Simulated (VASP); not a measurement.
# MgSi15C15 (a cell with a defect) in VASP: single point with PBE

Aim: the single point of MgSi15C15 (a cell with a defect) with PBE.

Everything below comes from runs of VASP 6.6.1. Logs are shortened: lines on timing, memory, paths and dates and some standing lists are left out, and cuts for length are marked.

## Step 1: The cell of the first run

The cell holds a defect, 31 atoms: a = 7.586 Å, b = 7.586 Å, c = 7.586 Å, α = 109.47°, β = 109.47°, γ = 109.47°.

## Step 2: Single point, PBE

File INCAR:

```
PREC = Accurate ; ENCUT = 520
EDIFF = 1E-6 ; ISMEAR = -1
SIGMA = 0.01 ; LREAL = Auto
LASPH = T ; NELM = 120
ALGO = Normal ; ISIF = 2
LWAVE = F ; LCHARG = T
GGA = PE ; LELF = T
LVHAR = T ; NELECT = 124.0
NBANDS = 82 ; GGA_COMPAT = F
```

File KPOINTS:

```
regular mesh
0
Gamma
  1 1 1
```

File POSCAR:

```
MgSi15C15
1.0
   -4.3797049987      4.3797049987     -4.3797049987
    4.3797049987      4.3797049987      4.3797049987
    4.3797049987     -4.3797049987     -4.3797049987
Si Mg C
15 1 15
Direct
    0.0134971246      0.0144081049      0.7590457081
    0.0024067305      0.2507291034      0.5011463409
    0.0059103094      0.5019145825      0.2522612343
   -0.0252607076      0.7543330131      0.0042891314
    0.2502596625      0.0028141170      0.5012848580
    0.2467907876      0.5081601004      0.0029414530
    0.2504474241      0.7543757073      0.7520831632
    0.5016119902      0.0063596346      0.2522460818
    0.5078239321      0.2472693431      0.0030084901
    0.4908648575      0.4912748507      0.7426913363
    0.4992824957      0.7514798749      0.4987458487
    0.7546717668     -0.0249249436      0.0037202971
    0.7538741323      0.2507992476      0.7520161717
    0.7512447565      0.4998738105      0.4989007183
    0.7513780166      0.7518083157      0.2574126125
    0.2258182997      0.2261923069      0.2129300494
    0.0008190872      0.2602291874      0.7476823718
    0.0052443186      0.5038734374      0.5031518553
   -0.0024589936      0.7484454655      0.2573220199
    0.2596147491      0.0013409035      0.7479472318
    0.2433336242      0.2437502878      0.5090019722
    0.2518409242      0.5249336047      0.2505177981
    0.2421572880      0.7628310119      0.0009622329
    0.5033559121      0.0054504199      0.5030098689
    0.5246684776      0.2523546776      0.2506153460
    0.5013853976      0.5018441035      0.0019706532
    0.4969631983      0.7454674596      0.7475810438
    0.7482096459     -0.0020910182      0.2568942257
    0.7623389644      0.2427799489      0.0009182318
    0.7449472504      0.4971547462      0.7475540476
    0.7524977312      0.7529141305      0.5059234001
```

Potentials or basis: VASP PAW PBE potentials, release 64 (Si, Mg, C).

Launch:

```sh
$ cat potpaw_PBE.64/Si/POTCAR potpaw_PBE.64/Mg/POTCAR potpaw_PBE.64/C/POTCAR > POTCAR
$ mpirun -np 1 vasp_gam > vasp.out
```

OUTCAR:

```text
PREC = Accurate
   ENCUT = 520
   EDIFF = 1E-6
   ISMEAR = -1
   LREAL = Auto
   LASPH = T
   NELM = 120
   ISIF = 2
   GGA = PE
   NELECT = 124.0

 ion  position               nearest neighbor table
   1  0.013  0.014  0.759-  17 1.93  20 1.93  31 1.96  16 2.81   6 3.06   2 3.06   9 3.06   5 3.06
                            13 3.07   7 3.08  15 3.11  12 3.13   4 3.14
   2  0.002  0.251  0.501-  21 1.83  17 1.85  28 1.90  18 1.91  10 3.03   1 3.06   5 3.07  12 3.09
                            15 3.09  13 3.09   3 3.10  14 3.10   8 3.10   6 3.11   7 3.12  16 3.18
   3  0.006  0.502  0.252-  22 1.82  19 1.88  18 1.90  29 1.91   6 3.04  11 3.06  16 3.08   9 3.09
                             7 3.10   2 3.10  13 3.10   5 3.10  14 3.11   4 3.11  15 3.12
   4  0.975  0.754  0.004-  19 1.89  30 1.89  23 2.02  12 2.73  16 2.93  15 2.95  10 3.00   5 3.09
                             3 3.11  13 3.13  14 3.14   1 3.14
   5  0.250  0.003  0.501-  21 1.83  20 1.85  19 1.90  24 1.91  10 3.03   1 3.06   2 3.07   4 3.09
                            15 3.09   7 3.09  11 3.10   8 3.10   3 3.10   9 3.11  13 3.12  16 3.18
   6  0.247  0.508  0.003-  22 1.83  17 1.90  23 1.95  26 1.95   3 3.04  13 3.05  16 3.06   1 3.06
                            11 3.07   7 3.08   8 3.09   2 3.11  10 3.13  15 3.13
   7  0.250  0.754  0.752-  20 1.86  18 1.88  23 1.89  27 1.90   9 3.05   6 3.08   1 3.08   5 3.09
                            14 3.09   3 3.10   8 3.10  11 3.11   2 3.12  10 3.12  12 3.13
   8  0.502  0.006  0.252-  25 1.82  28 1.88  24 1.90  23 1.91   9 3.04  14 3.06  16 3.08   6 3.09
                            13 3.10   7 3.10   5 3.10   2 3.10  11 3.11  12 3.12  15 3.12
   9  0.508  0.247  0.003-  25 1.83  20 1.90  29 1.95  26 1.95   8 3.04   7 3.05  16 3.06   1 3.06
                            14 3.07  13 3.08   3 3.09   5 3.11  10 3.13  15 3.13
  10  0.491  0.491  0.743-  21 1.85  30 1.90  27 1.90  26 1.92  12 3.00   4 3.00   2 3.03   5 3.03
                            13 3.12   7 3.12  11 3.12  14 3.12   6 3.13   9 3.13  16 3.28
  11  0.499  0.751  0.499-  22 1.83  31 1.90  24 1.91  27 1.91   3 3.06  15 3.06   6 3.07  13 3.09
                             5 3.10   8 3.11   7 3.11  14 3.12  10 3.12  12 3.14  16 3.26
  12  0.755  0.975  0.004-  28 1.89  27 1.89  29 2.02   4 2.73  16 2.93  15 2.96  10 3.00   2 3.09
                             8 3.12   1 3.13   7 3.13  11 3.14
  13  0.754  0.251  0.752-  17 1.86  24 1.88  29 1.89  30 1.90   6 3.05   1 3.07   9 3.08  11 3.09
                             2 3.09   8 3.10   3 3.10  14 3.11   5 3.12  10 3.12   4 3.13
  14  0.751  0.500  0.499-  25 1.83  31 1.90  18 1.91  30 1.91  15 3.06   8 3.06   9 3.07   7 3.09
                             2 3.10   3 3.11  13 3.11  11 3.12  10 3.12   4 3.14  16 3.26
  15  0.751  0.752  0.257-  19 1.88  28 1.88  31 1.88  26 1.91   4 2.95  12 2.96  14 3.06  11 3.06
                             5 3.09   2 3.09   1 3.11   8 3.12   3 3.12   9 3.13   6 3.13
  16  0.226  0.226  0.213-  22 2.12  25 2.12  21 2.16   1 2.81  12 2.93   4 2.93   9 3.06   6 3.06
                             8 3.08   3 3.08   2 3.18   5 3.18  11 3.26  14 3.26  10 3.28
  17  0.001  0.260  0.748-   2 1.85  13 1.86   6 1.90   1 1.93
  18  0.005  0.504  0.503-   7 1.88   3 1.90  14 1.91   2 1.91
  19  0.998  0.748  0.257-  15 1.88   3 1.88   4 1.89   5 1.90
  20  0.260  0.001  0.748-   5 1.85   7 1.86   9 1.90   1 1.93
  21  0.243  0.244  0.509-   2 1.83   5 1.83  10 1.85  16 2.16
  22  0.252  0.525  0.251-   3 1.82   6 1.83  11 1.83  16 2.12
  23  0.242  0.763  0.001-   7 1.89   8 1.91   6 1.95   4 2.02
  24  0.503  0.005  0.503-  13 1.88   8 1.90  11 1.91   5 1.91
  25  0.525  0.252  0.251-   8 1.82   9 1.83  14 1.83  16 2.12
  26  0.501  0.502  0.002-  15 1.91  10 1.92   6 1.95   9 1.95
  27  0.497  0.745  0.748-  12 1.89  10 1.90   7 1.90  11 1.91
  28  0.748  0.998  0.257-  15 1.88   8 1.88  12 1.89   2 1.90
  29  0.762  0.243  0.001-  13 1.89   3 1.91   9 1.95  12 2.02
  30  0.745  0.497  0.748-   4 1.89  10 1.90  13 1.90  14 1.91
  31  0.752  0.753  0.506-  15 1.88  14 1.90  11 1.90   1 1.96

  LATTYP: Found a body centered cubic cell.
 ALAT       =     8.7594099974

  Lattice vectors:

 A1 = (  -4.3797049987,   4.3797049987,  -4.3797049987)
 A2 = (   4.3797049987,   4.3797049987,   4.3797049987)
 A3 = (   4.3797049987,  -4.3797049987,  -4.3797049987)

Analysis of symmetry for initial positions (statically):
=====================================================================
 Subroutine PRICEL returns:
 Original cell was already a primitive cell.

 Routine SETGRP: Setting up the symmetry group for a
 body centered cubic supercell.

 Subroutine GETGRP returns: Found  1 space group operations
 (whereof  1 operations were pure point group operations)
 out of a pool of 48 trial point group operations.

The static configuration has the point symmetry C_1 .

Analysis of symmetry for dynamics (positions and initial velocities):
=====================================================================
 Subroutine PRICEL returns:
 Original cell was already a primitive cell.

 Routine SETGRP: Setting up the symmetry group for a
 body centered cubic supercell.

 Subroutine GETGRP returns: Found  1 space group operations
 (whereof  1 operations were pure point group operations)
 out of a pool of 48 trial point group operations.

The dynamic configuration has the point symmetry C_1 .

 Subroutine INISYM returns: Found  1 space group operations
 (whereof  1 operations are pure point group operations),
 and found     1 'primitive' translations

----------------------------------------------------------------------------------------

                                     Primitive cell

  volume of cell :     336.0428

  direct lattice vectors                    reciprocal lattice vectors
    -4.379704999  4.379704999 -4.379704999     0.000000000  0.114162940 -0.114162940
     4.379704999  4.379704999  4.379704999     0.114162940  0.114162940  0.000000000
     4.379704999 -4.379704999 -4.379704999     0.114162940  0.000000000 -0.114162940

  length of vectors
     7.585871580  7.585871580  7.585871580     0.161450778  0.161450778  0.161450778

  position of ions in fractional coordinates (direct lattice)
     0.013497125  0.014408105  0.759045708
     0.002406730  0.250729103  0.501146341
     0.005910309  0.501914582  0.252261234
     0.974739292  0.754333013  0.004289131
     0.250259662  0.002814117  0.501284858
     0.246790788  0.508160100  0.002941453
[... 23 lines left out ...]
     0.744947250  0.497154746  0.747554048
     0.752497731  0.752914131  0.505923400

  ion indices of the primitive-cell ions
   primitive index   ion index
                 1           1
                 2           2
                 3           3
                 4           4
                 5           5
                 6           6
[... 23 lines left out ...]
                30          30
                31          31

----------------------------------------------------------------------------------------

 KPOINTS: regular mesh

Automatic generation of k-mesh.
 Grid dimensions read from file:
 generate k-points for:    1    1    1

 Generating k-lattice:

  Cartesian coordinates                     Fractional coordinates (reciprocal lattice)
     0.000000000  0.114162940 -0.114162940     1.000000000  0.000000000  0.000000000
     0.114162940  0.114162940  0.000000000     0.000000000  1.000000000  0.000000000
     0.114162940  0.000000000 -0.114162940     0.000000000  0.000000000  1.000000000

  Length of vectors
     0.161450778  0.161450778  0.161450778

  Shift w.r.t. Gamma in fractional coordinates (k-lattice)
     0.000000000  0.000000000  0.000000000

 Subroutine IBZKPT returns following result:
 ===========================================

 Found      1 irreducible k-points:

 Following reciprocal coordinates:
            Coordinates               Weight
  0.000000  0.000000  0.000000      1.000000
   k-points           NKPTS =      1   k-points in BZ     NKDIM =      1   number of bands    NBANDS=     82
   number of dos      NEDOS =    301   number of ions     NIONS =     31
   total plane-waves  NPLWV = 175616
   dimension x,y,z NGX =    56 NGY =   56 NGZ =   56
   dimension x,y,z NGXF=   112 NGYF=  112 NGZF=  112
   ions per type =              15   1  15
   NGX,Y,Z   is equivalent  to a cutoff of  12.27, 12.27, 12.27 a.u.
   NGXF,Y,Z  is equivalent  to a cutoff of  24.55, 24.55, 24.55 a.u.
 SYSTEM =  unknown system
   PREC   = accura    normal or accurate (medium, high low for compatibility)
   ISTART =      0    job   : 0-new  1-cont  2-samecut
   ICHARG =      2    charge: 1-file 2-atom 10-const
   ISPIN  =      1    spin polarized calculation?
   LNONCOLLINEAR =      F non collinear calculations
   LSORBIT =      F    spin-orbit coupling
   LASPH  =      T    aspherical Exc in radial PAW
   ENCUT  =  520.0 eV  38.22 Ry    6.18 a.u.  14.10 14.10 14.10*2*pi/ulx,y,z
   NELM   =    120;   NELMIN=  2; NELMDL= -5     # of ELM steps
   EDIFF  = 0.1E-05   stopping-criterion for ELM
   LREAL  =      T    real-space projection
   EDIFFG = 0.1E-04   stopping-criterion for IOM
   NSW    =      0    number of steps for IOM
[... 5 lines left out ...]
   TEBEG  =    0.0;   TEEND  =   0.0 temperature during run
   PSTRESS=    0.0 pullay stress
   NELECT =     124.0000    total number of electrons
   NUPDOWN=      -1.0000    fix difference up-down
   EMIN   =  10.00;   EMAX   =-10.00  energy-range for DOS
   EFERMI =   0.00;   METHOD = LEGACY
   ISMEAR =    -1;   SIGMA  =   0.01  broadening in eV -4-tet -1-fermi 0-gaus
   EFERMI_NEDOS =   21; number of points for ismear=-14 and -15
   IALGO  =     38    algorithm
   IMIX   =      4    mixing-type and parameters
     AMIX     =   0.40;   BMIX     =  1.00
     AMIX_MAG =   1.60;   BMIX_MAG =  1.00
  volume/ion in A,a.u.               =      10.84        73.15
  Fermi-wavevector in a.u.,A,eV,Ry     =   1.174223  2.218959 18.759704  1.378799
  Thomas-Fermi vector in A             =   2.310623
   LORBIT       =      0    0 simple, 1 ext, 2 COOP (PROOUT), +10 PAW based schemes
   GGA     = PE    functional components
   LHFCALC =     F    Hartree Fock is set to
   AEXX    =    0.0000 exact exchange contribution
   IVDW    =     0    specifies the selected vdW correction
   LEPSILON=     F    determine dielectric tensor
   LRPA    =     F    only Hartree local field effects (RPA)
 non-spin polarized calculation
  energy-cutoff  :      520.00
  volume of cell :      336.04
 maximum number of plane-waves:      4475
   NGX = 29   NGY = 29   NGZ = 29

 number of electron     123.9999998 magnetization

 Free energy of the ion-electron system (eV)
  ---------------------------------------------------
  ext. energy  EPLUGINS =         0.00000000
  ---------------------------------------------------
  free energy    TOTEN  =      -202.60413961 eV

  energy without entropy =     -202.60411241  energy(sigma->0) =     -202.60412601

 E-fermi :   8.9680     XC(G=0): -11.2298

 val. band max:        8.8713194017   @ k =   0.0000   0.0000   0.0000
 cond. band min:       9.0646926757   @ k =   0.0000   0.0000   0.0000
 fundamental gap:      0.1933732740
 Fermi energy:         8.9679511895

 k-point     1 :       0.0000    0.0000    0.0000
  band No.  band energies     occupation
      1      -7.6331      2.00000
      2      -5.0907      2.00000
      3      -5.0490      2.00000
      4      -4.9178      2.00000
      5      -4.9094      2.00000
      6      -4.7457      2.00000
[... 66 lines left out ...]
     73      12.9767      0.00000
     74      13.0715      0.00000
 [bands above 74 left out]

------------------------ aborting loop because EDIFF is reached ----------------------------------------

  FORCE on cell =-STRESS in cart. coord.  units (eV):
  Direction    XX          YY          ZZ          XY          YZ          ZX
  --------------------------------------------------------------------------------------
  -------------------------------------------------------------------------------------
  Total       27.3423146     24.2252701     27.3507953     -2.8427347      3.0314327     -2.7928879
  in kB      130.3620829    115.5007067    130.4025168    -13.5535275     14.4531975    -13.3158692
  external PRESSURE =     125.4217688 kB  Pullay stress =       0.0000000 kB

 VOLUME and BASIS-vectors are now :
 -----------------------------------------------------------------------------
  energy-cutoff  :      520.00
  volume of cell :      336.04
      direct lattice vectors                 reciprocal lattice vectors
    -4.379704999  4.379704999 -4.379704999     0.000000000  0.114162940 -0.114162940
     4.379704999  4.379704999  4.379704999     0.114162940  0.114162940  0.000000000
     4.379704999 -4.379704999 -4.379704999     0.114162940  0.000000000 -0.114162940

 POSITION                                       TOTAL-FORCE (eV/Angst)
 -----------------------------------------------------------------------------------
      3.32839     -3.20218     -3.32041        -1.049064     -0.095158      1.026134
      3.28245     -1.08621     -1.10729         0.025490      0.299867      1.003769
      3.27718      1.11929      1.06752         0.088516     -0.061952     -0.645434
     -0.94653      7.55404     -0.98410        -0.652686     -0.397123     -0.031910
      1.11174     -1.08709     -3.27922        -1.010936      0.298842     -0.026864
      1.15760      3.29358      1.13184        -0.576774      0.280360     -0.724215
[... 23 lines left out ...]
      2.18881      2.16597     -4.35932         0.259972      0.530916      0.152788
      2.21762      4.37746     -2.21397         0.701265      0.214218     -0.684733
 -----------------------------------------------------------------------------------
    total drift:                               -0.025106     -0.009507      0.010372

  FREE ENERGIE OF THE ION-ELECTRON SYSTEM (eV)
  ---------------------------------------------------
  free  energy   TOTEN  =      -202.6041396091 eV

  energy  without entropy=     -202.6041124148  energy(sigma->0) =     -202.60412601
```

It took 67 s on 1 thread of Intel Xeon 8481C, shared host; peak memory 0.41 GiB.

What came out:

```
Free energy   : -202.6041 eV
Largest force : 1.937 eV/Å
```

Forces on the atoms (eV/Å):
```
Si  -1.049 -0.095  1.026
Si   0.025  0.300  1.004
Si   0.089 -0.062 -0.645
Si  -0.653 -0.397 -0.032
Si  -1.011  0.299 -0.027
Si  -0.577  0.280 -0.724
Si  -0.606 -0.217  0.271
Si   0.644 -0.049 -0.078
Si   0.739  0.273  0.571
Si   0.782  0.183 -0.769
Si   0.722 -0.174  0.462
Si   0.076 -0.421  0.656
Si  -0.287 -0.227  0.602
Si  -0.488 -0.185 -0.716
Si  -1.031  0.121  1.027
Mg   0.427  0.313 -0.439
C    0.335 -0.556 -1.825
C    0.007 -0.542 -0.028
C    0.482  0.780  0.088
C    1.810 -0.554 -0.325
C   -0.249 -0.256  0.242
C   -0.624  0.058  0.266
C    0.267 -0.131  0.252
C    0.042 -0.536 -0.017
C   -0.260  0.049  0.615
C   -0.070 -0.138  0.078
C   -0.162  0.513 -0.255
C   -0.080  0.759 -0.481
C   -0.262 -0.133 -0.266
C    0.260  0.531  0.153
C    0.701  0.214 -0.685
```

Caveat: the k points lie up to 1.01 Å⁻¹ apart, too coarse for converged energies, forces and pressures; the cell carries a net charge on a neutralising background, which shifts energy and pressure; the cell is charged against a uniform background, so pressure and absolute levels hang on convention.
